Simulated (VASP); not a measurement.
# BeNi (Pm-3m) in VASP: notebook, part 2 of 2

VASP 6.6.1.

## 3. Single point, PBEsol, non-collinear spin, typed start, spin-orbit coupling

File INCAR:

```
SYSTEM = BeNi
ALGO = Normal
EDIFF = 1E-6
ENCUT = 600
GGA = PS
GGA_COMPAT = .FALSE.
ISIF = 2
ISMEAR = -1
LASPH = .TRUE.
LCHARG = .FALSE.
LMAXMIX = 4
LORBIT = 11
LORBMOM = .TRUE.
LREAL = .FALSE.
LSORBIT = .TRUE.
LWAVE = .FALSE.
MAGMOM = 0 0 0 0 0 1.5
NBANDS = 24
NELM = 200
PREC = Accurate
SIGMA = 0.1
```

File KPOINTS:

```
k-points
0
G
  6 6 6
  0 0 0
```

File POSCAR:

```
BeNi
1.0
    2.5870000000      0.0000000000      0.0000000000
    0.0000000000      2.5870000000      0.0000000000
    0.0000000000      0.0000000000      2.5870000000
Be Ni
1 1
Direct
    0.0000000000      0.0000000000      0.0000000000
    0.5000000000      0.5000000000      0.5000000000
```

Potentials or basis: VASP PAW PBE potentials, release 64 (Be, Ni).

Launch:

```console
$ cat potpaw_PBE.64/Be/POTCAR potpaw_PBE.64/Ni/POTCAR > POTCAR
$ mpirun -np 1 vasp_ncl > vasp.out
```

OUTCAR:

```text
SYSTEM = BeNi
   EDIFF = 1E-6
   ENCUT = 600
   GGA = PS
   ISIF = 2
   ISMEAR = -1
   LASPH = .TRUE.
   LORBIT = 11
   LREAL = .FALSE.
   LSORBIT = .TRUE.
   NELM = 200
   PREC = Accurate

 ion  position               nearest neighbor table
   1  0.000  0.000  0.000-   2 2.24   2 2.24   2 2.24   2 2.24   2 2.24   2 2.24   2 2.24   2 2.24

   2  0.500  0.500  0.500-   1 2.24   1 2.24   1 2.24   1 2.24   1 2.24   1 2.24   1 2.24   1 2.24

  LATTYP: Found a simple cubic cell.
 ALAT       =     2.5870000000

  Lattice vectors:

 A1 = (   2.5870000000,   0.0000000000,   0.0000000000)
 A2 = (   0.0000000000,   2.5870000000,   0.0000000000)
 A3 = (   0.0000000000,   0.0000000000,   2.5870000000)

Analysis of symmetry for initial positions (statically):
=====================================================================
 Subroutine PRICEL returns:
 Original cell was already a primitive cell.

 Routine SETGRP: Setting up the symmetry group for a
 simple cubic supercell.

 Subroutine GETGRP returns: Found 48 space group operations
 (whereof 48 operations were pure point group operations)
 out of a pool of 48 trial point group operations.

The static configuration has the point symmetry O_h .

Analysis of symmetry for dynamics (positions and initial velocities):
=====================================================================
 Subroutine PRICEL returns:
 Original cell was already a primitive cell.

 Routine SETGRP: Setting up the symmetry group for a
 simple cubic supercell.

 Subroutine GETGRP returns: Found 48 space group operations
 (whereof 48 operations were pure point group operations)
 out of a pool of 48 trial point group operations.

The dynamic configuration has the point symmetry O_h .

Analysis of structural, dynamic, and magnetic symmetry:
=====================================================================
 Subroutine PRICEL returns:
 Original cell was already a primitive cell.

 Routine SETGRP: Setting up the symmetry group for a
 simple cubic supercell.

 Subroutine GETGRP returns: Found  8 space group operations
 (whereof  8 operations were pure point group operations)
 out of a pool of 48 trial point group operations.

The overall configuration has the point symmetry C_4h.

 Subroutine INISYM returns: Found  8 space group operations
 (whereof  8 operations are pure point group operations),
 and found     1 'primitive' translations

----------------------------------------------------------------------------------------

                                     Primitive cell

  volume of cell :      17.3137

  direct lattice vectors                    reciprocal lattice vectors
     2.587000000  0.000000000  0.000000000     0.386548125  0.000000000  0.000000000
     0.000000000  2.587000000  0.000000000     0.000000000  0.386548125  0.000000000
     0.000000000  0.000000000  2.587000000     0.000000000  0.000000000  0.386548125

  length of vectors
     2.587000000  2.587000000  2.587000000     0.386548125  0.386548125  0.386548125

[... 793 lines left out ...]
  Direction    XX          YY          ZZ          XY          YZ          ZX
  --------------------------------------------------------------------------------------
  -------------------------------------------------------------------------------------
  Total       -0.0403888     -0.0403888     -0.0403944     -0.0000001     -0.0000000      0.0000000
  in kB       -3.7375089     -3.7375089     -3.7380258     -0.0000081     -0.0000000      0.0000000
  external PRESSURE =      -3.7376812 kB  Pullay stress =       0.0000000 kB

 VOLUME and BASIS-vectors are now :
 -----------------------------------------------------------------------------
  energy-cutoff  :      600.00
  volume of cell :       17.31
      direct lattice vectors                 reciprocal lattice vectors
     2.587000000  0.000000000  0.000000000     0.386548125  0.000000000  0.000000000
     0.000000000  2.587000000  0.000000000     0.000000000  0.386548125  0.000000000
     0.000000000  0.000000000  2.587000000     0.000000000  0.000000000  0.386548125

 POSITION                                       TOTAL-FORCE (eV/Angst)
 -----------------------------------------------------------------------------------
      0.00000      0.00000      0.00000         0.000000      0.000000      0.000000
      1.29350      1.29350      1.29350         0.000000      0.000000      0.000000
 -----------------------------------------------------------------------------------
    total drift:                                0.000000     -0.000000     -0.000000

  FREE ENERGIE OF THE ION-ELECTRON SYSTEM (eV)
  ---------------------------------------------------
  free  energy   TOTEN  =       -11.1219327387 eV

  energy  without entropy=      -11.0858136692  energy(sigma->0) =      -11.10387320

 orbital moment (x)

 # of ion     p       d       tot
 ----------------------------------------
  1        -0.000   0.000  -0.000
  2        -0.000   0.000   0.000
 ----------------------------------------
           -0.000   0.000   0.000

 orbital moment (y)

 # of ion     p       d       tot
 ----------------------------------------
  1        -0.000   0.000  -0.000
  2         0.000   0.000   0.000
 ----------------------------------------
           -0.000   0.000   0.000

 orbital moment (z)

 # of ion     p       d       tot
 ----------------------------------------
  1        -0.000   0.000  -0.000
  2         0.000  -0.000  -0.000
 ----------------------------------------
           -0.000  -0.000  -0.000

 Spin-Orbit-Coupling matrix elements

 Ion:    1  E_soc:     -0.0000058
 l=   1
     0.0000000    -0.0000010    -0.0000010
    -0.0000010     0.0000000    -0.0000010
    -0.0000010    -0.0000010     0.0000000
 l=   2
     0.0000000     0.0000000     0.0000000     0.0000000     0.0000000
     0.0000000     0.0000000     0.0000000     0.0000000     0.0000000
     0.0000000     0.0000000     0.0000000     0.0000000     0.0000000
     0.0000000     0.0000000     0.0000000     0.0000000     0.0000000
     0.0000000     0.0000000     0.0000000     0.0000000     0.0000000
 l=   3
     0.0000000     0.0000000     0.0000000     0.0000000     0.0000000     0.0000000     0.0000000
     0.0000000     0.0000000     0.0000000     0.0000000     0.0000000     0.0000000     0.0000000
     0.0000000     0.0000000     0.0000000     0.0000000     0.0000000     0.0000000     0.0000000
     0.0000000     0.0000000     0.0000000     0.0000000     0.0000000     0.0000000     0.0000000
     0.0000000     0.0000000     0.0000000     0.0000000     0.0000000     0.0000000     0.0000000
     0.0000000     0.0000000     0.0000000     0.0000000     0.0000000     0.0000000     0.0000000
     0.0000000     0.0000000     0.0000000     0.0000000     0.0000000     0.0000000     0.0000000

 Ion:    2  E_soc:     -0.0157766
 l=   1
     0.0000000    -0.0004417    -0.0004417
    -0.0004417     0.0000000    -0.0004417
    -0.0004417    -0.0004417     0.0000000
 l=   2
     0.0000000    -0.0002683     0.0000000    -0.0002683    -0.0019195
    -0.0002683     0.0000000    -0.0014396    -0.0002682    -0.0004799
     0.0000000    -0.0014396     0.0000000    -0.0014396     0.0000000
    -0.0002683    -0.0002682    -0.0014396     0.0000000    -0.0004799
    -0.0019195    -0.0004799     0.0000000    -0.0004799     0.0000000
 l=   3
     0.0000000     0.0000000     0.0000000     0.0000000     0.0000000     0.0000000     0.0000000
     0.0000000     0.0000000     0.0000000     0.0000000     0.0000000     0.0000000     0.0000000
     0.0000000     0.0000000     0.0000000     0.0000000     0.0000000     0.0000000     0.0000000
     0.0000000     0.0000000     0.0000000     0.0000000     0.0000000     0.0000000     0.0000000
     0.0000000     0.0000000     0.0000000     0.0000000     0.0000000     0.0000000     0.0000000
     0.0000000     0.0000000     0.0000000     0.0000000     0.0000000     0.0000000     0.0000000
     0.0000000     0.0000000     0.0000000     0.0000000     0.0000000     0.0000000     0.0000000

 total charge

# of ion       s       p       d       tot
------------------------------------------
    1        0.444   0.711   0.000   1.155
    2        0.519   0.631   8.423   9.573
--------------------------------------------------
tot          0.964   1.342   8.423  10.729

 magnetization (x)

# of ion       s       p       d       tot
------------------------------------------
    1        0.000   0.000   0.000   0.000
    2        0.000   0.000   0.000   0.000
--------------------------------------------------
tot          0.000   0.000   0.000   0.000

 magnetization (y)

# of ion       s       p       d       tot
------------------------------------------
    1        0.000  -0.000   0.000  -0.000
    2       -0.000   0.000   0.000  -0.000
--------------------------------------------------
tot          0.000  -0.000   0.000  -0.000

 magnetization (z)

# of ion       s       p       d       tot
------------------------------------------
    1        0.000   0.000   0.000   0.000
    2       -0.000  -0.000  -0.000  -0.000
--------------------------------------------------
tot         -0.000   0.000  -0.000  -0.000
```

Run time: 66 s. Hardware: 1 thread of Intel Xeon 8481C, shared host; peak memory 0.21 GiB.

What came out:

| Property | Result |
| --- | --- |
| Free energy | -11.1219 eV |
| Pressure | -0.4 GPa |
| Net moment | 0.00 μB per cell |
| Valence electrons inside the program's atomic spheres | Be 1.16; Ni 9.57 |

Moments on the atoms (μB; x, y, z):
```
Be  0.00 0.00 0.00
Ni  0.00 0.00 0.00
```

Caveat: the k points lie up to 0.40 Å⁻¹ apart; the PAW data sets were made with another functional, which shifts forces and pressure a little.
